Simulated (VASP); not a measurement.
# PIr2 (Fm-3m) in VASP: further runs

The runs below take PIr2 through relaxation of the atoms, with LDA.

All numbers are computed with VASP 6.6.1; they aren't measurements. Logs are shortened: lines on timing, memory, paths and dates and some standing lists are left out, and cuts for length are marked.

## (1) Starting point

The structure is cubic, space group Fm-3m (No. 225). Conventional cell: a = 5.518 Å, b = 5.518 Å, c = 5.518 Å, α = 90.00°, β = 90.00°, γ = 90.00°. P (site symmetry m-3m) has 8 Ir at 2.39 Å as nearest neighbours. Around Ir (site symmetry -43m) lie 4 P at 2.39 Å.

## (2) Relaxation of the atoms, LDA

Input file INCAR:

```
SYSTEM = PIr2
  PREC = Accurate
  ENCUT = 600
  EDIFF = 1E-7
  ISMEAR = 1
  SIGMA = 0.1
  LREAL = .False.
  LASPH = .True.
  NELM = 80
  ALGO = Normal
  ISIF = 2
  LWAVE = .False.
  LCHARG = .False.
  GGA = CA
  IBRION = 2
  NSW = 40
  EDIFFG = -0.01
```

Input file KPOINTS:

```
Automatic mesh
0
Gamma
  12 12 12
  0 0 0
```

Input file POSCAR:

```
PIr2                                    
1.0
    0.0000000000      2.7587615266      2.7587615266
    2.7587615266      0.0000000000      2.7587615266
    2.7587615266      2.7587615266      0.0000000000
  P               Ir            
     1     2
Direct
     0.0000000000000000    0.0000000000000000    0.0000000000000000
     0.2500000000000000    0.2500000000000000    0.2500000000000000
     0.7500000000000000    0.7500000000000000    0.7500000000000000
```

Potentials or basis: VASP PAW LDA potentials, release 64 (P, Ir).

Command:

```bash
$ cat potpaw_LDA.64/P/POTCAR potpaw_LDA.64/Ir/POTCAR > POTCAR
$ mpirun -np 1 vasp_std > vasp.out
```

OUTCAR:

```text
SYSTEM = PIr2
   PREC = Accurate
   ENCUT = 600
   EDIFF = 1E-7
   ISMEAR = 1
   LREAL = .False.
   LASPH = .True.
   NELM = 80
   ISIF = 2
   GGA = CA
   IBRION = 2
   NSW = 40
   EDIFFG = -0.01

 ion  position               nearest neighbor table
   1  0.000  0.000  0.000-   3 2.39   3 2.39   3 2.39   2 2.39   2 2.39   2 2.39   3 2.39   2 2.39

   2  0.250  0.250  0.250-   1 2.39   1 2.39   1 2.39   1 2.39   3 2.76   3 2.76   3 2.76   3 2.76
                             3 2.76   3 2.76
   3  0.750  0.750  0.750-   1 2.39   1 2.39   1 2.39   1 2.39   2 2.76   2 2.76   2 2.76   2 2.76
                             2 2.76   2 2.76

  LATTYP: Found a face centered cubic cell.
 ALAT       =     5.5175230532

  Lattice vectors:

 A1 = (   0.0000000000,   2.7587615266,   2.7587615266)
 A2 = (   2.7587615266,   0.0000000000,   2.7587615266)
 A3 = (   2.7587615266,   2.7587615266,   0.0000000000)

Analysis of symmetry for initial positions (statically):
=====================================================================
 Subroutine PRICEL returns:
 Original cell was already a primitive cell.

 Routine SETGRP: Setting up the symmetry group for a
 face centered cubic supercell.

 Subroutine GETGRP returns: Found 48 space group operations
 (whereof 48 operations were pure point group operations)
 out of a pool of 48 trial point group operations.

The static configuration has the point symmetry O_h .

Analysis of symmetry for dynamics (positions and initial velocities):
=====================================================================
 Subroutine PRICEL returns:
 Original cell was already a primitive cell.

 Routine SETGRP: Setting up the symmetry group for a
 face centered cubic supercell.

 Subroutine GETGRP returns: Found 48 space group operations
 (whereof 48 operations were pure point group operations)
 out of a pool of 48 trial point group operations.

The dynamic configuration has the point symmetry O_h .

 Subroutine INISYM returns: Found 48 space group operations
 (whereof 48 operations are pure point group operations),
 and found     1 'primitive' translations

----------------------------------------------------------------------------------------

                                     Primitive cell

  volume of cell :      41.9926

  direct lattice vectors                    reciprocal lattice vectors
     0.000000000  2.758761527  2.758761527    -0.181240747  0.181240747  0.181240747
     2.758761527  0.000000000  2.758761527     0.181240747 -0.181240747  0.181240747
     2.758761527  2.758761527  0.000000000     0.181240747  0.181240747 -0.181240747

  length of vectors
     3.901477966  3.901477966  3.901477966     0.313918182  0.313918182  0.313918182

  position of ions in fractional coordinates (direct lattice)
     0.000000000  0.000000000  0.000000000
     0.250000000  0.250000000  0.250000000
     0.750000000  0.750000000  0.750000000

  ion indices of the primitive-cell ions
   primitive index   ion index
                 1           1
                 2           2
                 3           3

----------------------------------------------------------------------------------------

 KPOINTS: Automatic mesh

Automatic generation of k-mesh.
 Grid dimensions read from file:
 generate k-points for:   12   12   12

 Generating k-lattice:

  Cartesian coordinates                     Fractional coordinates (reciprocal lattice)
    -0.015103396  0.015103396  0.015103396     0.083333333  0.000000000  0.000000000
     0.015103396 -0.015103396  0.015103396     0.000000000  0.083333333  0.000000000
     0.015103396  0.015103396 -0.015103396     0.000000000  0.000000000  0.083333333

  Length of vectors
     0.026159849  0.026159849  0.026159849

  Shift w.r.t. Gamma in fractional coordinates (k-lattice)
     0.000000000  0.000000000  0.000000000

 Subroutine IBZKPT returns following result:
 ===========================================

 Found     72 irreducible k-points:

 Following reciprocal coordinates:
            Coordinates               Weight
  0.000000  0.000000  0.000000      1.000000
  0.083333  0.000000  0.000000      8.000000
  0.166667  0.000000  0.000000      8.000000
  0.250000  0.000000  0.000000      8.000000
  0.333333  0.000000  0.000000      8.000000
  0.416667  0.000000  0.000000      8.000000
[... 16 lines left out ...]
  0.500000  0.166667  0.000000     24.000000
 -0.416667  0.166667  0.000000     24.000000
 [... further k-points ...]
   k-points           NKPTS =     72   k-points in BZ     NKDIM =     72   number of bands    NBANDS=     15
   number of dos      NEDOS =    301   number of ions     NIONS =      3
   total plane-waves  NPLWV =  32768
   dimension x,y,z NGX =    32 NGY =   32 NGZ =   32
   dimension x,y,z NGXF=    64 NGYF=   64 NGZF=   64
   ions per type =               1   2
   NGX,Y,Z   is equivalent  to a cutoff of  13.64, 13.64, 13.64 a.u.
   NGXF,Y,Z  is equivalent  to a cutoff of  27.27, 27.27, 27.27 a.u.
 SYSTEM =  PIr2
   PREC   = accura    normal or accurate (medium, high low for compatibility)
   ISTART =      0    job   : 0-new  1-cont  2-samecut
   ICHARG =      2    charge: 1-file 2-atom 10-const
   ISPIN  =      1    spin polarized calculation?
   LNONCOLLINEAR =      F non collinear calculations
   LSORBIT =      F    spin-orbit coupling
   LASPH  =      T    aspherical Exc in radial PAW
   ENCUT  =  600.0 eV  44.10 Ry    6.64 a.u.   7.79  7.79  7.79*2*pi/ulx,y,z
   NELM   =     80;   NELMIN=  2; NELMDL= -5     # of ELM steps
   EDIFF  = 0.1E-06   stopping-criterion for ELM
   LREAL  =      F    real-space projection
   EDIFFG = -.1E-01   stopping-criterion for IOM
   NSW    =     40    number of steps for IOM
   IBRION =      2    ionic relax: 0-MD 1-quasi-New 2-CG
   NFREE  =      1    steps in history (QN), initial steepest desc. (CG)
   ISIF   =      2    stress and relaxation
   ISYM   =      2    0-nonsym 1-usesym 2-fastsym
   POTIM  = 0.5000    time-step for ionic-motion
   TEBEG  =    0.0;   TEEND  =   0.0 temperature during run
   PSTRESS=    0.0 pullay stress
   NELECT =      23.0000    total number of electrons
   NUPDOWN=      -1.0000    fix difference up-down
   EMIN   =  10.00;   EMAX   =-10.00  energy-range for DOS
   EFERMI =   0.00;   METHOD = LEGACY
   ISMEAR =     1;   SIGMA  =   0.10  broadening in eV -4-tet -1-fermi 0-gaus
   EFERMI_NEDOS =   21; number of points for ismear=-14 and -15
   IALGO  =     38    algorithm
   IMIX   =      4    mixing-type and parameters
     AMIX     =   0.40;   BMIX     =  1.00
     AMIX_MAG =   1.60;   BMIX_MAG =  1.00
  volume/ion in A,a.u.               =      14.00        94.46
  Fermi-wavevector in a.u.,A,eV,Ry     =   1.339450  2.531194 24.410583  1.794127
  Thomas-Fermi vector in A             =   2.467841
   LORBIT       =      0    0 simple, 1 ext, 2 COOP (PROOUT), +10 PAW based schemes
   GGA     = CA    functional components
   LHFCALC =     F    Hartree Fock is set to
   AEXX    =    0.0000 exact exchange contribution
   IVDW    =     0    specifies the selected vdW correction
   LEPSILON=     F    determine dielectric tensor
   LRPA    =     F    only Hartree local field effects (RPA)
 conjugate gradient relaxation of ions
 non-spin polarized calculation
 Methfessel and Paxton  Order N= 1 SIGMA  =   0.10
  energy-cutoff  :      600.00
  volume of cell :       41.99
 maximum number of plane-waves:      1424
   NGX = 15   NGY = 15   NGZ = 15

 number of electron      22.9999998 magnetization

 Free energy of the ion-electron system (eV)
  ---------------------------------------------------
  ext. energy  EPLUGINS =         0.00000000
  ---------------------------------------------------
  free energy    TOTEN  =       -28.03594311 eV

  energy without entropy =      -28.03575640  energy(sigma->0) =      -28.03588087

 E-fermi :  10.0361     XC(G=0): -13.1798

 val. band max:        9.9933575714   @ k =   0.4167   0.3333   0.0000
 cond. band min:      10.0816801823   @ k =   0.4167   0.1667   0.0833
 fundamental gap:      0.0883226109
 Fermi energy:        10.0361232518

 k-point     1 :       0.0000    0.0000    0.0000
  band No.  band energies     occupation
      1      -4.5285      2.00000
      2       2.3325      2.00000
      3       2.3325      2.00000
      4       2.3325      2.00000
      5       3.9533      2.00000
      6       3.9533      2.00000
      7       9.4686      2.00000
      8       9.4686      2.00000
      9       9.4686      2.00000
     10      10.4499     -0.00000
     11      11.6477     -0.00000
     12      11.6477     -0.00000
     13      14.4805      0.00000
     14      14.4805      0.00000
     15      14.4805      0.00000

 k-point     2 :       0.0833    0.0000    0.0000
  band No.  band energies     occupation
      1      -4.4388      2.00000
      2       2.2950      2.00000
      3       2.3929      2.00000
      4       2.3929      2.00000
      5       4.0330      2.00000
      6       4.0330      2.00000
      7       9.2715      2.00000
      8       9.3458      2.00000
      9       9.3458      2.00000
     10      10.6800     -0.00000
     11      11.2686     -0.00000
     12      11.2686     -0.00000
     13      13.7609      0.00000
     14      14.3874      0.00000
     15      14.3874      0.00000

 k-point     3 :       0.1667    0.0000    0.0000
  band No.  band energies     occupation
      1      -4.1834      2.00000
      2       2.2111      2.00000
      3       2.5675      2.00000
      4       2.5675      2.00000
      5       4.2705      2.00000
      6       4.2705      2.00000
      7       8.7635      2.00000
      8       8.9880      2.00000
      9       8.9880      2.00000
     10      10.4514     -0.00000
     11      10.4514     -0.00000
     12      11.2909     -0.00000
     13      12.2382      0.00000
     14      14.3553      0.00000
     15      14.3553      0.00000

 k-point     4 :       0.2500    0.0000    0.0000
  band No.  band energies     occupation
      1      -3.8060      2.00000
      2       2.1404      2.00000
      3       2.8346      2.00000
      4       2.8346      2.00000
      5       4.6599      2.00000
      6       4.6599      2.00000
      7       8.1268      2.00000
      8       8.4457      2.00000
      9       8.4458      2.00000
     10       9.5399      2.00000
     11       9.5399      2.00000
     12      10.4793     -0.00000
     13      12.2313      0.00000
     14      14.3816      0.00000
     15      14.3816      0.00000
[... 307 lines left out ...]
 k-point    22 :       0.4167    0.1667    0.0000
  band No.  band energies     occupation
      1      -3.0802      2.00000
      2       1.8353      2.00000
      3       3.4015      2.00000
      4       3.6915      2.00000
      5       5.1562      2.00000
      6       5.4686      2.00000
      7       6.4946      2.00000
      8       7.2899      2.00000
      9       7.3688      2.00000
     10       8.8832      2.00000
     11       9.1018      2.00000
     12       9.2980      2.00000
     13      12.5356      0.00000
     14      13.4102      0.00000
     15      14.5461      0.00000

 k-point    23 :       0.5000    0.1667    0.0000
  band No.  band energies     occupation
      1      -2.8362      2.00000
      2       2.1059      2.00000
      3       3.2823      2.00000
      4       3.8095      2.00000
      5       5.5901      2.00000
      6       5.7038      2.00000
      7       6.3036      2.00000
      8       7.0229      2.00000
      9       7.4064      2.00000
     10       8.2672      2.00000
     11       8.3387      2.00000
     12       8.5210      2.00000
     13      12.7235      0.00000
     14      13.4325      0.00000
     15      14.8911      0.00000

 k-point    24 :      -0.4167    0.1667    0.0000
  band No.  band energies     occupation
      1      -2.8001      2.00000
      2       2.3118      2.00000
      3       3.1584      2.00000
      4       3.6988      2.00000
      5       5.5218      2.00000
      6       6.2287      2.00000
      7       6.2990      2.00000
      8       6.7670      2.00000
      9       7.4096      2.00000
     10       7.9296      2.00000
     11       8.0323      2.00000
     12       8.7123      2.00000
     13      12.8350      0.00000
     14      13.4067      0.00000
     15      14.8782      0.00000

 [... further k-points ...]

------------------------ aborting loop because EDIFF is reached ----------------------------------------

  FORCE on cell =-STRESS in cart. coord.  units (eV):
  Direction    XX          YY          ZZ          XY          YZ          ZX
  --------------------------------------------------------------------------------------
  -------------------------------------------------------------------------------------
  Total       -0.0097427     -0.0097427     -0.0097427     -0.0000000      0.0000000      0.0000000
  in kB       -0.3717229     -0.3717229     -0.3717229     -0.0000000      0.0000000      0.0000000
  external PRESSURE =      -0.3717229 kB  Pullay stress =       0.0000000 kB

 VOLUME and BASIS-vectors are now :
 -----------------------------------------------------------------------------
  energy-cutoff  :      600.00
  volume of cell :       41.99
      direct lattice vectors                 reciprocal lattice vectors
     0.000000000  2.758761527  2.758761527    -0.181240747  0.181240747  0.181240747
     2.758761527  0.000000000  2.758761527     0.181240747 -0.181240747  0.181240747
     2.758761527  2.758761527  0.000000000     0.181240747  0.181240747 -0.181240747

 POSITION                                       TOTAL-FORCE (eV/Angst)
 -----------------------------------------------------------------------------------
      0.00000      0.00000      0.00000         0.000000     -0.000000      0.000000
      1.37938      1.37938      1.37938        -0.000000     -0.000000      0.000000
      4.13814      4.13814      4.13814         0.000000      0.000000     -0.000000
 -----------------------------------------------------------------------------------
    total drift:                               -0.000000     -0.000000      0.000000

  FREE ENERGIE OF THE ION-ELECTRON SYSTEM (eV)
  ---------------------------------------------------
  free  energy   TOTEN  =       -28.0359431090 eV

  energy  without entropy=      -28.0357563985  energy(sigma->0) =      -28.03588087

 reached required accuracy - stopping structural energy minimisation
```

Run time: 18 s. Hardware: 1 thread of Intel Xeon 6975P-C (Granite Rapids), shared host; peak memory 0.19 GiB.

Results:

```
Free energy             : -28.0359 eV
Pressure after relaxing : 0.0 GPa
Band gap on the k mesh  : none (metal or under the smearing width)
```

Final structure:
```xyz
3
Lattice="0.0000 2.7588 2.7588 2.7588 0.0000 2.7588 2.7588 2.7588 0.0000" Properties=species:S:1:pos:R:3 pbc="T T T"
P     0.0000    0.0000    0.0000
Ir    1.3794    1.3794    1.3794
Ir    4.1381    4.1381    4.1381
```

Levels at points of the mesh, in eV from the Fermi level:
```tsv
k point	band 10	band 11	band 12	band 13	band 14	band 15
(0.00, 0.00, 0.00)	0.41	1.61	1.61	4.44	4.44	4.44
(0.50, 0.00, 0.00)	-2.69	-2.69	-2.55	3.82	4.45	4.45
(0.50, 0.50, 0.00)	-0.91	-0.91	-0.08	1.46	1.72	5.50
```

Caveat: the relaxation stopped at its first step, so nothing moved.

(Part 1 of 2 ends here.)
